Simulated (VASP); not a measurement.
# NaPt2 (Fd-3m) in VASP: single point with r2SCAN

Aim: the single point of NaPt2 with r2SCAN.

Everything below comes from runs of VASP 6.6.1. Logs are shortened: lines on timing, memory, paths and dates and some standing lists are left out, and cuts for length are marked.

### Step 1. The crystal as given

Symmetry: Fd-3m, No. 227, cubic system. The conventional cell has a = 7.507 Å, b = 7.507 Å, c = 7.507 Å, α = 90.00°, β = 90.00°, γ = 90.00°. Around Na (site symmetry -43m) lie 12 Pt at 3.11 Å and 4 Na at 3.25 Å. Pt (site symmetry -3m) is surrounded by 6 Pt at 2.65 Å.

The cell comes from a database or a generator and needn't be the stable form of this composition.

### Step 2. Single point, r2SCAN

The input, POSCAR:

```
NaPt2
1.0
    0.0000000000      3.7536106938      3.7536106938
    3.7536106938      0.0000000000      3.7536106938
    3.7536106938      3.7536106938      0.0000000000
Na Pt
2 4
Direct
    0.5000000000      0.5000000000      0.5000000000
    0.7500000000      0.7500000000      0.7500000000
    0.1250000000      0.1250000000      0.1250000000
    0.6250000000      0.1250000000      0.1250000000
    0.1250000000      0.6250000000      0.1250000000
    0.1250000000      0.1250000000      0.6250000000
```

The input, INCAR.step1:

```
PREC = Accurate
ENCUT = 520
ISMEAR = 0
SIGMA = 0.1
LREAL = False
LASPH = True
NELM = 100
NBANDS = 36
GGA = PE
ALGO = Normal
EDIFF = 1E-4
LWAVE = True
LCHARG = False
```

The input, INCAR.step2:

```
PREC = Accurate
ENCUT = 520
EDIFF = 1E-6
ISMEAR = 0
SIGMA = 0.1
LREAL = False
LASPH = True
NELM = 100
ALGO = Normal
ISIF = 2
LWAVE = False
LCHARG = False
METAGGA = R2SCAN
LMIXTAU = True
NBANDS = 36
ISTART = 1
```

The input, KPOINTS:

```
regular mesh
0
Gamma
  8 8 8
```

Potentials or basis: VASP PAW PBE potentials, release 64 (Na_pv, Pt).

Command:

```
cat potpaw_PBE.64/Na_pv/POTCAR potpaw_PBE.64/Pt/POTCAR > POTCAR
cp INCAR.step1 INCAR
mpirun -np 1 vasp_std > vasp.out
cp INCAR.step2 INCAR
mpirun -np 1 vasp_std > vasp.out
```

OUTCAR:

```text
PREC = Accurate
   ENCUT = 520
   EDIFF = 1E-6
   ISMEAR = 0
   LREAL = False
   LASPH = True
   NELM = 100
   ISIF = 2
   METAGGA = R2SCAN
   ISTART = 1

 ion  position               nearest neighbor table
   1  0.500  0.500  0.500-   5 3.11   6 3.11   4 3.11   6 3.11   3 3.11   3 3.11   3 3.11   4 3.11
                             5 3.11   6 3.11   5 3.11   4 3.11
   2  0.750  0.750  0.750-   4 3.11   6 3.11   5 3.11   6 3.11   3 3.11   6 3.11   3 3.11   3 3.11
                             4 3.11   5 3.11   4 3.11   5 3.11
   3  0.125  0.125  0.125-   4 2.65   5 2.65   6 2.65   6 2.65   5 2.65   4 2.65   1 3.11   2 3.11
                             1 3.11   2 3.11   1 3.11   2 3.11
   4  0.625  0.125  0.125-   3 2.65   6 2.65   5 2.65   3 2.65   5 2.65   6 2.65   2 3.11   1 3.11
                             2 3.11   1 3.11   1 3.11   2 3.11
   5  0.125  0.625  0.125-   3 2.65   6 2.65   3 2.65   4 2.65   6 2.65   4 2.65   1 3.11   2 3.11
                             2 3.11   1 3.11   1 3.11   2 3.11
   6  0.125  0.125  0.625-   3 2.65   3 2.65   4 2.65   5 2.65   5 2.65   4 2.65   1 3.11   2 3.11
                             1 3.11   2 3.11   1 3.11   2 3.11

  LATTYP: Found a face centered cubic cell.
 ALAT       =     7.5072213876

  Lattice vectors:

 A1 = (   0.0000000000,   3.7536106938,   3.7536106938)
 A2 = (   3.7536106938,   0.0000000000,   3.7536106938)
 A3 = (   3.7536106938,   3.7536106938,   0.0000000000)

Analysis of symmetry for initial positions (statically):
=====================================================================
 Subroutine PRICEL returns:
 Original cell was already a primitive cell.

 Routine SETGRP: Setting up the symmetry group for a
 face centered cubic supercell.

 Subroutine GETGRP returns: Found 48 space group operations
 (whereof 24 operations were pure point group operations)
 out of a pool of 48 trial point group operations.

The static configuration has the point symmetry T_d .
 The point group associated with its full space group is O_h .

Analysis of symmetry for dynamics (positions and initial velocities):
=====================================================================
 Subroutine PRICEL returns:
 Original cell was already a primitive cell.

 Routine SETGRP: Setting up the symmetry group for a
 face centered cubic supercell.

 Subroutine GETGRP returns: Found 48 space group operations
 (whereof 24 operations were pure point group operations)
 out of a pool of 48 trial point group operations.

The dynamic configuration has the point symmetry T_d .
 The point group associated with its full space group is O_h .

 Subroutine INISYM returns: Found 48 space group operations
 (whereof 24 operations are pure point group operations),
 and found     1 'primitive' translations

----------------------------------------------------------------------------------------

                                     Primitive cell

  volume of cell :     105.7737

  direct lattice vectors                    reciprocal lattice vectors
     0.000000000  3.753610694  3.753610694    -0.133205077  0.133205077  0.133205077
     3.753610694  0.000000000  3.753610694     0.133205077 -0.133205077  0.133205077
     3.753610694  3.753610694  0.000000000     0.133205077  0.133205077 -0.133205077

  length of vectors
     5.308407151  5.308407151  5.308407151     0.230717960  0.230717960  0.230717960

  position of ions in fractional coordinates (direct lattice)
     0.500000000  0.500000000  0.500000000
     0.750000000  0.750000000  0.750000000
     0.125000000  0.125000000  0.125000000
     0.625000000  0.125000000  0.125000000
     0.125000000  0.625000000  0.125000000
     0.125000000  0.125000000  0.625000000

  ion indices of the primitive-cell ions
   primitive index   ion index
                 1           1
                 2           2
                 3           3
                 4           4
                 5           5
                 6           6

----------------------------------------------------------------------------------------

 KPOINTS: regular mesh

Automatic generation of k-mesh.
 Grid dimensions read from file:
 generate k-points for:    8    8    8

 Generating k-lattice:

  Cartesian coordinates                     Fractional coordinates (reciprocal lattice)
    -0.016650635  0.016650635  0.016650635     0.125000000  0.000000000  0.000000000
     0.016650635 -0.016650635  0.016650635     0.000000000  0.125000000  0.000000000
     0.016650635  0.016650635 -0.016650635     0.000000000  0.000000000  0.125000000

  Length of vectors
     0.028839745  0.028839745  0.028839745

  Shift w.r.t. Gamma in fractional coordinates (k-lattice)
     0.000000000  0.000000000  0.000000000

 Subroutine IBZKPT returns following result:
 ===========================================

 Found     29 irreducible k-points:

 Following reciprocal coordinates:
            Coordinates               Weight
  0.000000  0.000000  0.000000      1.000000
  0.125000  0.000000  0.000000      8.000000
  0.250000  0.000000  0.000000      8.000000
  0.375000  0.000000  0.000000      8.000000
  0.500000  0.000000  0.000000      4.000000
  0.125000  0.125000  0.000000      6.000000
[... 16 lines left out ...]
  0.500000  0.250000  0.125000     48.000000
 -0.375000  0.250000  0.125000     24.000000
 [... further k-points ...]
   k-points           NKPTS =     29   k-points in BZ     NKDIM =     29   number of bands    NBANDS=     36
   number of dos      NEDOS =    301   number of ions     NIONS =      6
   total plane-waves  NPLWV =  64000
   dimension x,y,z NGX =    40 NGY =   40 NGZ =   40
   dimension x,y,z NGXF=    80 NGYF=   80 NGZF=   80
   ions per type =               2   4
   NGX,Y,Z   is equivalent  to a cutoff of  12.53, 12.53, 12.53 a.u.
   NGXF,Y,Z  is equivalent  to a cutoff of  25.05, 25.05, 25.05 a.u.
 SYSTEM =  unknown system
   PREC   = accura    normal or accurate (medium, high low for compatibility)
   ISTART =      1    job   : 0-new  1-cont  2-samecut
   ICHARG =      0    charge: 1-file 2-atom 10-const
   ISPIN  =      1    spin polarized calculation?
   LNONCOLLINEAR =      F non collinear calculations
   LSORBIT =      F    spin-orbit coupling
   LASPH  =      T    aspherical Exc in radial PAW
   ENCUT  =  520.0 eV  38.22 Ry    6.18 a.u.   9.87  9.87  9.87*2*pi/ulx,y,z
   NELM   =    100;   NELMIN=  2; NELMDL=  0     # of ELM steps
   EDIFF  = 0.1E-05   stopping-criterion for ELM
   LREAL  =      F    real-space projection
   EDIFFG = 0.1E-04   stopping-criterion for IOM
   NSW    =      0    number of steps for IOM
   IBRION =     -1    ionic relax: 0-MD 1-quasi-New 2-CG
   NFREE  =      0    steps in history (QN), initial steepest desc. (CG)
   ISIF   =      2    stress and relaxation
   ISYM   =      2    0-nonsym 1-usesym 2-fastsym
   POTIM  = 0.5000    time-step for ionic-motion
   TEBEG  =    0.0;   TEEND  =   0.0 temperature during run
   PSTRESS=    0.0 pullay stress
   NELECT =      54.0000    total number of electrons
   NUPDOWN=      -1.0000    fix difference up-down
   EMIN   =  10.00;   EMAX   =-10.00  energy-range for DOS
   EFERMI =   0.00;   METHOD = LEGACY
   ISMEAR =     0;   SIGMA  =   0.10  broadening in eV -4-tet -1-fermi 0-gaus
   EFERMI_NEDOS =   21; number of points for ismear=-14 and -15
   IALGO  =     38    algorithm
   IMIX   =      4    mixing-type and parameters
     AMIX     =   0.40;   BMIX     =  1.00
     AMIX_MAG =   1.60;   BMIX_MAG =  1.00
  volume/ion in A,a.u.               =      17.63       118.97
  Fermi-wavevector in a.u.,A,eV,Ry     =   1.308419  2.472553 23.292635  1.711960
  Thomas-Fermi vector in A             =   2.439087
   LORBIT       =      0    0 simple, 1 ext, 2 COOP (PROOUT), +10 PAW based schemes
   METAGGA = R2SCAN    functional components
   LHFCALC =     F    Hartree Fock is set to
   AEXX    =    0.0000 exact exchange contribution
   IVDW    =     0    specifies the selected vdW correction
   LEPSILON=     F    determine dielectric tensor
   LRPA    =     F    only Hartree local field effects (RPA)
 non-spin polarized calculation
 Gauss-broadening in eV      SIGMA  =   0.10
  energy-cutoff  :      520.00
  volume of cell :      105.77
 maximum number of plane-waves:      2884
   NGX = 19   NGY = 19   NGZ = 19

 number of electron      54.0000006 magnetization

 Free energy of the ion-electron system (eV)
  ---------------------------------------------------
  ext. energy  EPLUGINS =         0.00000000
  ---------------------------------------------------
  free energy    TOTEN  =      -215.77933576 eV

  energy without entropy =     -215.76296549  energy(sigma->0) =     -215.77115062

 E-fermi :   5.9217     XC(G=0): -11.9769

 val. band max:        5.8977422335   @ k =  -0.2500   0.1250   0.0000
 cond. band min:       5.9306389556   @ k =   0.5000   0.3750   0.1250
 fundamental gap:      0.0328967221
 Fermi energy:         5.9216573775

 k-point     1 :       0.0000    0.0000    0.0000
  band No.  band energies     occupation
      1     -18.0331      2.00000
      2     -18.0327      2.00000
      3     -18.0327      2.00000
      4     -17.9950      2.00000
      5     -17.9945      2.00000
      6     -17.9945      2.00000
[... 28 lines left out ...]
     35      13.0458      0.00000
     36      13.0458      0.00000

 k-point     2 :       0.1250    0.0000    0.0000
  band No.  band energies     occupation
      1     -18.0336      2.00000
      2     -18.0332      2.00000
      3     -18.0324      2.00000
      4     -17.9953      2.00000
      5     -17.9944      2.00000
      6     -17.9940      2.00000
[... 28 lines left out ...]
     35      13.1663      0.00000
     36      13.8299      0.00000
[... 817 lines left out ...]
     35      14.8792      0.00000
     36      15.1750      0.00000

 k-point    24 :      -0.3750    0.2500    0.1250
  band No.  band energies     occupation
      1     -18.0421      2.00000
      2     -18.0381      2.00000
      3     -18.0247      2.00000
      4     -18.0035      2.00000
      5     -17.9893      2.00000
      6     -17.9869      2.00000
[... 28 lines left out ...]
     35      13.9260      0.00000
     36      15.5978      0.00000

 [... further k-points ...]

------------------------ aborting loop because EDIFF is reached ----------------------------------------

  FORCE on cell =-STRESS in cart. coord.  units (eV):
  Direction    XX          YY          ZZ          XY          YZ          ZX
  --------------------------------------------------------------------------------------
  -------------------------------------------------------------------------------------
  Total        0.0483818      0.0483818      0.0483818     -0.0000000     -0.0000000     -0.0000000
  in kB        0.7328498      0.7328498      0.7328498     -0.0000000     -0.0000000     -0.0000000
  external PRESSURE =       0.7328498 kB  Pullay stress =       0.0000000 kB

 VOLUME and BASIS-vectors are now :
 -----------------------------------------------------------------------------
  energy-cutoff  :      520.00
  volume of cell :      105.77
      direct lattice vectors                 reciprocal lattice vectors
     0.000000000  3.753610694  3.753610694    -0.133205077  0.133205077  0.133205077
     3.753610694  0.000000000  3.753610694     0.133205077 -0.133205077  0.133205077
     3.753610694  3.753610694  0.000000000     0.133205077  0.133205077 -0.133205077

 POSITION                                       TOTAL-FORCE (eV/Angst)
 -----------------------------------------------------------------------------------
      3.75361      3.75361      3.75361         0.000000      0.000000      0.000000
      5.63042      5.63042      5.63042         0.000000     -0.000000     -0.000000
      0.93840      0.93840      0.93840        -0.000000      0.000000      0.000000
      0.93840      2.81521      2.81521        -0.000000      0.000000      0.000000
      2.81521      0.93840      2.81521        -0.000000      0.000000      0.000000
      2.81521      2.81521      0.93840        -0.000000      0.000000      0.000000
 -----------------------------------------------------------------------------------
    total drift:                                0.000000     -0.000000      0.000000

  FREE ENERGIE OF THE ION-ELECTRON SYSTEM (eV)
  ---------------------------------------------------
  free  energy   TOTEN  =      -215.7793357595 eV

  energy  without entropy=     -215.7629654867  energy(sigma->0) =     -215.77115062
```

Run time: 2.6 min. Hardware: 1 thread of Intel Xeon 6975P-C (Granite Rapids), shared host; peak memory 0.3 GiB.

What came out:

| Item | Value |
| --- | --- |
| Free energy | -215.7793 eV |
| Pressure | 0.1 GPa |
| Band gap on the k mesh | none (metal or under the smearing width) |

Caveat: the PAW data sets were made with another functional, which shifts forces and pressure a little.
